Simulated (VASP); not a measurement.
# CsGa7 (R-3m) in VASP: single point with PBE

Aim: the single point of CsGa7 with PBE.

Everything below comes from runs of VASP 6.6.1. Logs are shortened: lines on timing, memory, paths and dates and some standing lists are left out, and cuts for length are marked.

## (1) The crystal as given

It takes space group R-3m (No. 166, trigonal). The conventional cell has a = 6.641 Å, b = 6.641 Å, c = 28.964 Å, α = 90.00°, β = 90.00°, γ = 120.00°. Around Cs (site symmetry 3m) lie 15 Ga at 3.78 to 3.87 Å and 3 Cs at 4.14 Å. Ga (site symmetry m) has 6 Ga at 2.60 to 2.81 Å as nearest neighbours. Ga (site symmetry 3m) has 4 Ga at 2.60 to 2.61 Å as nearest neighbours. Ga (site symmetry m) has 7 Ga at 2.54 to 2.81 Å as nearest neighbours.

The cell comes from a database or a generator and needn't be the stable form of this composition.

## (2) Single point, PBE

The input, INCAR:

```
SYSTEM = CsGa7
ALGO = Fast
EDIFF = 1E-7
ENCUT = 520
GGA = PE
ISIF = 2
ISMEAR = 0
LASPH = .TRUE.
LCHARG = .FALSE.
LREAL = Auto
LWAVE = .FALSE.
NBANDS = 114
NELM = 100
PREC = Accurate
SIGMA = 0.1
```

The input, KPOINTS:

```
k-points
0
G
  3 3 3
  0 0 0
```

The input, POSCAR:

```
CsGa7
1.0
    3.3203172700      1.9169859900      9.6546430600
   -3.3203172700      1.9169859900      9.6546430600
    0.0000000000     -3.8339719800      9.6546430600
Cs Ga
2 14
Direct
    0.1936717500      0.1936717500      0.1936717500
    0.8063282400      0.8063282400      0.8063282400
    0.7850694100      0.7850694100      0.2035055900
    0.7850694100      0.2035055900      0.7850694100
    0.4550297000      0.4550297000      0.4550297000
    0.5449703300      0.5449703300      0.5449703300
    0.8179598500      0.4192533200      0.8179598500
    0.8179598500      0.8179598500      0.4192533200
    0.4192533200      0.8179598500      0.8179598500
    0.5807466500      0.1820401700      0.1820401700
    0.1820401700      0.5807466500      0.1820401700
    0.1820401700      0.1820401700      0.5807466500
    0.2149305600      0.7964944200      0.2149305600
    0.2149305600      0.2149305600      0.7964944200
    0.7964944200      0.2149305600      0.2149305600
    0.2035055900      0.7850694100      0.7850694100
```

Potentials or basis: VASP PAW PBE potentials, release 64 (Cs_sv, Ga_d).

The run is started by

```bash
$ cat potpaw_PBE.64/Cs_sv/POTCAR potpaw_PBE.64/Ga_d/POTCAR > POTCAR
$ mpirun -np 1 vasp_std > vasp.out
```

OUTCAR:

```text
SYSTEM = CsGa7
   EDIFF = 1E-7
   ENCUT = 520
   GGA = PE
   ISIF = 2
   ISMEAR = 0
   LASPH = .TRUE.
   LREAL = Auto
   NELM = 100
   PREC = Accurate

 ion  position               nearest neighbor table
   1  0.194  0.194  0.194-
   2  0.806  0.806  0.806-
   3  0.785  0.785  0.204-   6 2.60  10 2.63  11 2.63   4 2.78  16 2.78   8 2.81
   4  0.785  0.204  0.785-   6 2.60  10 2.63  12 2.63   3 2.78  16 2.78   7 2.81
   5  0.455  0.455  0.455-  14 2.60  13 2.60  15 2.60   6 2.61
   6  0.545  0.545  0.545-   3 2.60   4 2.60  16 2.60   5 2.61
   7  0.818  0.419  0.818-  10 2.54  12 2.54  15 2.63  14 2.63   8 2.65   9 2.65   4 2.81
   8  0.818  0.818  0.419-  10 2.54  11 2.54  13 2.63  15 2.63   7 2.65   9 2.65   3 2.81
   9  0.419  0.818  0.818-  11 2.54  12 2.54  13 2.63  14 2.63   8 2.65   7 2.65  16 2.81
  10  0.581  0.182  0.182-   7 2.54   8 2.54   4 2.63   3 2.63  12 2.65  11 2.65  15 2.81
  11  0.182  0.581  0.182-   9 2.54   8 2.54  16 2.63   3 2.63  12 2.65  10 2.65  13 2.81
  12  0.182  0.182  0.581-   7 2.54   9 2.54   4 2.63  16 2.63  11 2.65  10 2.65  14 2.81
  13  0.215  0.796  0.215-   5 2.60   9 2.63   8 2.63  14 2.78  15 2.78  11 2.81
  14  0.215  0.215  0.796-   5 2.60   7 2.63   9 2.63  13 2.78  15 2.78  12 2.81
  15  0.796  0.215  0.215-   5 2.60   7 2.63   8 2.63  14 2.78  13 2.78  10 2.81
  16  0.204  0.785  0.785-   6 2.60  11 2.63  12 2.63   3 2.78   4 2.78   9 2.81

  LATTYP: Found a trigonal (rhomboedric) cell.
 ALAT       =    10.3880447956
 COS(alpha) =     0.7956749862

  Lattice vectors:

 A1 = (   3.3203172700,   1.9169859900,   9.6546430600)
 A2 = (  -3.3203172700,   1.9169859900,   9.6546430600)
 A3 = (   0.0000000000,  -3.8339719800,   9.6546430600)

Analysis of symmetry for initial positions (statically):
=====================================================================
 Subroutine PRICEL returns:
 Original cell was already a primitive cell.

 Routine SETGRP: Setting up the symmetry group for a
 trigonal (rhombohedral) supercell.

 Subroutine GETGRP returns: Found 12 space group operations
 (whereof 12 operations were pure point group operations)
 out of a pool of 12 trial point group operations.

The static configuration has the point symmetry D_3d.

Analysis of symmetry for dynamics (positions and initial velocities):
=====================================================================
 Subroutine PRICEL returns:
 Original cell was already a primitive cell.

 Routine SETGRP: Setting up the symmetry group for a
 trigonal (rhombohedral) supercell.

 Subroutine GETGRP returns: Found 12 space group operations
 (whereof 12 operations were pure point group operations)
 out of a pool of 12 trial point group operations.

The dynamic configuration has the point symmetry D_3d.

 Subroutine INISYM returns: Found 12 space group operations
 (whereof 12 operations are pure point group operations),
 and found     1 'primitive' translations

----------------------------------------------------------------------------------------

                                     Primitive cell

  volume of cell :     368.7109

  direct lattice vectors                    reciprocal lattice vectors
     3.320317270  1.916985990  9.654643060     0.150588019  0.086942037  0.034525702
    -3.320317270  1.916985990  9.654643060    -0.150588019  0.086942037  0.034525702
     0.000000000 -3.833971980  9.654643060     0.000000000 -0.173884074  0.034525702

  length of vectors
    10.388044796 10.388044796 10.388044752     0.177278576  0.177278576  0.177278581

  position of ions in fractional coordinates (direct lattice)
     0.193671750  0.193671750  0.193671750
     0.806328240  0.806328240  0.806328240
     0.785069410  0.785069410  0.203505590
     0.785069410  0.203505590  0.785069410
     0.455029700  0.455029700  0.455029700
     0.544970330  0.544970330  0.544970330
[... 8 lines left out ...]
     0.796494420  0.214930560  0.214930560
     0.203505590  0.785069410  0.785069410

  ion indices of the primitive-cell ions
   primitive index   ion index
                 1           1
                 2           2
                 3           3
                 4           4
                 5           5
                 6           6
[... 8 lines left out ...]
                15          15
                16          16

----------------------------------------------------------------------------------------

 KPOINTS: k-points

Automatic generation of k-mesh.
 Grid dimensions read from file:
 generate k-points for:    3    3    3

 Generating k-lattice:

  Cartesian coordinates                     Fractional coordinates (reciprocal lattice)
     0.050196006  0.028980679  0.011508567     0.333333333  0.000000000  0.000000000
    -0.050196006  0.028980679  0.011508567     0.000000000  0.333333333  0.000000000
     0.000000000 -0.057961358  0.011508567     0.000000000  0.000000000  0.333333333

  Length of vectors
     0.059092859  0.059092859  0.059092860

  Shift w.r.t. Gamma in fractional coordinates (k-lattice)
     0.000000000  0.000000000  0.000000000

 Subroutine IBZKPT returns following result:
 ===========================================

 Found      6 irreducible k-points:

 Following reciprocal coordinates:
            Coordinates               Weight
  0.000000  0.000000  0.000000      1.000000
  0.333333  0.000000  0.000000      6.000000
  0.333333  0.333333  0.000000      6.000000
 -0.333333  0.333333  0.000000      6.000000
  0.333333  0.333333  0.333333      2.000000
 -0.333333  0.333333  0.333333      6.000000
   k-points           NKPTS =      6   k-points in BZ     NKDIM =      6   number of bands    NBANDS=    114
   number of dos      NEDOS =    301   number of ions     NIONS =     16
   total plane-waves  NPLWV = 512000
   dimension x,y,z NGX =    80 NGY =   80 NGZ =   80
   dimension x,y,z NGXF=   160 NGYF=  160 NGZF=  160
   ions per type =               2  14
   NGX,Y,Z   is equivalent  to a cutoff of  12.80, 12.80, 12.80 a.u.
   NGXF,Y,Z  is equivalent  to a cutoff of  25.61, 25.61, 25.61 a.u.
 SYSTEM =  CsGa7
   PREC   = accura    normal or accurate (medium, high low for compatibility)
   ISTART =      0    job   : 0-new  1-cont  2-samecut
   ICHARG =      2    charge: 1-file 2-atom 10-const
   ISPIN  =      1    spin polarized calculation?
   LNONCOLLINEAR =      F non collinear calculations
   LSORBIT =      F    spin-orbit coupling
   LASPH  =      T    aspherical Exc in radial PAW
   ENCUT  =  520.0 eV  38.22 Ry    6.18 a.u.  19.31 19.31 19.31*2*pi/ulx,y,z
   NELM   =    100;   NELMIN=  2; NELMDL= -5     # of ELM steps
   EDIFF  = 0.1E-06   stopping-criterion for ELM
   LREAL  =      T    real-space projection
   EDIFFG = 0.1E-05   stopping-criterion for IOM
   NSW    =      0    number of steps for IOM
   IBRION =     -1    ionic relax: 0-MD 1-quasi-New 2-CG
   NFREE  =      0    steps in history (QN), initial steepest desc. (CG)
   ISIF   =      2    stress and relaxation
   ISYM   =      2    0-nonsym 1-usesym 2-fastsym
   POTIM  = 0.5000    time-step for ionic-motion
   TEBEG  =    0.0;   TEEND  =   0.0 temperature during run
   PSTRESS=    0.0 pullay stress
   NELECT =     200.0000    total number of electrons
   NUPDOWN=      -1.0000    fix difference up-down
   EMIN   =  10.00;   EMAX   =-10.00  energy-range for DOS
   EFERMI =   0.00;   METHOD = LEGACY
   ISMEAR =     0;   SIGMA  =   0.10  broadening in eV -4-tet -1-fermi 0-gaus
   EFERMI_NEDOS =   21; number of points for ismear=-14 and -15
   IALGO  =     68    algorithm
   IMIX   =      4    mixing-type and parameters
     AMIX     =   0.40;   BMIX     =  1.00
     AMIX_MAG =   1.60;   BMIX_MAG =  1.00
  volume/ion in A,a.u.               =      23.04       155.51
  Fermi-wavevector in a.u.,A,eV,Ry     =   1.335128  2.523026 24.253285  1.782566
  Thomas-Fermi vector in A             =   2.463856
   LORBIT       =      0    0 simple, 1 ext, 2 COOP (PROOUT), +10 PAW based schemes
   GGA     = PE    functional components
   LHFCALC =     F    Hartree Fock is set to
   AEXX    =    0.0000 exact exchange contribution
   IVDW    =     0    specifies the selected vdW correction
   LEPSILON=     F    determine dielectric tensor
   LRPA    =     F    only Hartree local field effects (RPA)
 non-spin polarized calculation
 RMM-DIIS sequential band-by-band and
 Gauss-broadening in eV      SIGMA  =   0.10
  energy-cutoff  :      520.00
  volume of cell :      368.71
 maximum number of plane-waves:      9953
 NGX is ok and might be reduce to    80
   NGX = 39   NGY = 39   NGZ = 39

 number of electron     200.0000010 magnetization

 Free energy of the ion-electron system (eV)
  ---------------------------------------------------
  ext. energy  EPLUGINS =         0.00000000
  ---------------------------------------------------
  free energy    TOTEN  =       -44.28765403 eV

  energy without entropy =      -44.26556228  energy(sigma->0) =      -44.27660816

 E-fermi :   4.5532     XC(G=0): -10.0073

 val. band max:        4.0445749572   @ k =   0.3333   0.3333   0.0000
 cond. band min:       4.5919192194   @ k =  -0.3333   0.3333   0.0000
 fundamental gap:      0.5473442622
 Fermi energy:         4.5532435235

 k-point     1 :       0.0000    0.0000    0.0000
  band No.  band energies     occupation
      1     -18.0614      2.00000
      2     -17.9574      2.00000
      3     -10.8928      2.00000
      4     -10.8694      2.00000
      5     -10.8694      2.00000
      6     -10.8242      2.00000
[... 104 lines left out ...]
    111       8.4986      0.00000
    112       8.6245      0.00000

 k-point     2 :       0.3333    0.0000    0.0000
  band No.  band energies     occupation
      1     -18.0392      2.00000
      2     -17.9793      2.00000
      3     -10.9039      2.00000
      4     -10.8898      2.00000
      5     -10.8546      2.00000
      6     -10.8161      2.00000
[... 104 lines left out ...]
    111       7.7461      0.00000
    112       7.9312      0.00000

 k-point     3 :       0.3333    0.3333    0.0000
  band No.  band energies     occupation
      1     -18.0392      2.00000
      2     -17.9793      2.00000
      3     -10.9039      2.00000
      4     -10.8898      2.00000
      5     -10.8546      2.00000
      6     -10.8160      2.00000
[... 104 lines left out ...]
    111       7.3839      0.00000
    112       7.6560      0.00000

 k-point     4 :      -0.3333    0.3333    0.0000
  band No.  band energies     occupation
      1     -18.0092      2.00000
      2     -18.0092      2.00000
      3     -10.9262      2.00000
      4     -10.8579      2.00000
      5     -10.8578      2.00000
      6     -10.8126      2.00000
[... 104 lines left out ...]
    111       7.0995      0.00000
    112       7.2576      0.00000

 k-point     5 :       0.3333    0.3333    0.3333
  band No.  band energies     occupation
      1     -18.0613      2.00000
      2     -17.9574      2.00000
      3     -10.8928      2.00000
      4     -10.8694      2.00000
      5     -10.8694      2.00000
      6     -10.8246      2.00000
[... 104 lines left out ...]
    111       8.1024      0.00000
    112       8.2099      0.00000

 k-point     6 :      -0.3333    0.3333    0.3333
  band No.  band energies     occupation
      1     -18.0392      2.00000
      2     -17.9793      2.00000
      3     -10.9039      2.00000
      4     -10.8898      2.00000
      5     -10.8546      2.00000
      6     -10.8162      2.00000
[... 104 lines left out ...]
    111       7.4393      0.00000
    112       7.7198      0.00000
 [bands above 112 left out]

------------------------ aborting loop because EDIFF is reached ----------------------------------------

  FORCE on cell =-STRESS in cart. coord.  units (eV):
  Direction    XX          YY          ZZ          XY          YZ          ZX
  --------------------------------------------------------------------------------------
  -------------------------------------------------------------------------------------
  Total        5.4414992      5.4414988      4.0829264      0.0000000      0.0000000      0.0000000
  in kB       23.6452092     23.6452072     17.7417369      0.0000000      0.0000000      0.0000000
  external PRESSURE =      21.6773844 kB  Pullay stress =       0.0000000 kB

 VOLUME and BASIS-vectors are now :
 -----------------------------------------------------------------------------
  energy-cutoff  :      520.00
  volume of cell :      368.71
      direct lattice vectors                 reciprocal lattice vectors
     3.320317270  1.916985990  9.654643060     0.150588019  0.086942037  0.034525702
    -3.320317270  1.916985990  9.654643060    -0.150588019  0.086942037  0.034525702
     0.000000000 -3.833971980  9.654643060     0.000000000 -0.173884074  0.034525702

 POSITION                                       TOTAL-FORCE (eV/Angst)
 -----------------------------------------------------------------------------------
      0.00000      0.00000      5.60949         0.000000     -0.000000      0.005482
      0.00000      0.00000     23.35443         0.000000     -0.000000     -0.005482
      0.00000      2.22970     17.12390         0.000000     -0.133871     -0.126273
      1.93098     -1.11485     17.12390        -0.115936      0.066936     -0.126273
      0.00000      0.00000     13.17945         0.000000     -0.000000      0.032569
      0.00000      0.00000     15.78448         0.000000     -0.000000     -0.032569
[... 8 lines left out ...]
      1.93098      1.11485     11.84003        -0.115936     -0.066936      0.126273
     -1.93098     -1.11485     17.12390         0.115936      0.066936     -0.126273
 -----------------------------------------------------------------------------------
    total drift:                                0.000000     -0.000000      0.000209

  FREE ENERGIE OF THE ION-ELECTRON SYSTEM (eV)
  ---------------------------------------------------
  free  energy   TOTEN  =       -44.2876540271 eV

  energy  without entropy=      -44.2655622840  energy(sigma->0) =      -44.27660816
```

Run time: 16 min. Hardware: 1 thread of Intel Xeon Platinum 8488C (Sapphire Rapids), shared host; peak memory 1.1 GiB.

Results:

- Free energy: -44.2877 eV
- Pressure: 2.2 GPa
- Largest force: 0.184 eV/Å
- Band gap on the k mesh: none (metal or under the smearing width)

Forces in eV/Å, atoms in the order of the input:
```
Cs   0.000  0.000  0.005
Cs   0.000  0.000 -0.005
Ga   0.000 -0.134 -0.126
Ga  -0.116  0.067 -0.126
Ga   0.000  0.000  0.033
Ga   0.000  0.000 -0.033
Ga  -0.097  0.056  0.026
Ga   0.000 -0.112  0.026
Ga   0.097  0.056  0.026
Ga  -0.097 -0.056 -0.026
Ga   0.097 -0.056 -0.026
Ga   0.000  0.112 -0.026
Ga   0.116 -0.067  0.126
Ga   0.000  0.134  0.126
Ga  -0.116 -0.067  0.126
Ga   0.116  0.067 -0.126
```

Stress tensor (GPa, compression positive):
```
2.36 0.00 0.00
0.00 2.36 0.00
0.00 0.00 1.77
```

Levels at points of the mesh, in eV from the Fermi level:
```
           k point  band 96  band 97  band 98  band 99  band 100  band 101  band 102  band 103  band 104  band 105
(0.00, 0.00, 0.00)    -1.94    -1.94    -1.25    -1.25      0.72      0.72      1.01      1.44      1.86      1.86
```

Caveat: the k mesh is coarse (spacing up to 0.37 Å⁻¹), so the values aren't converged.
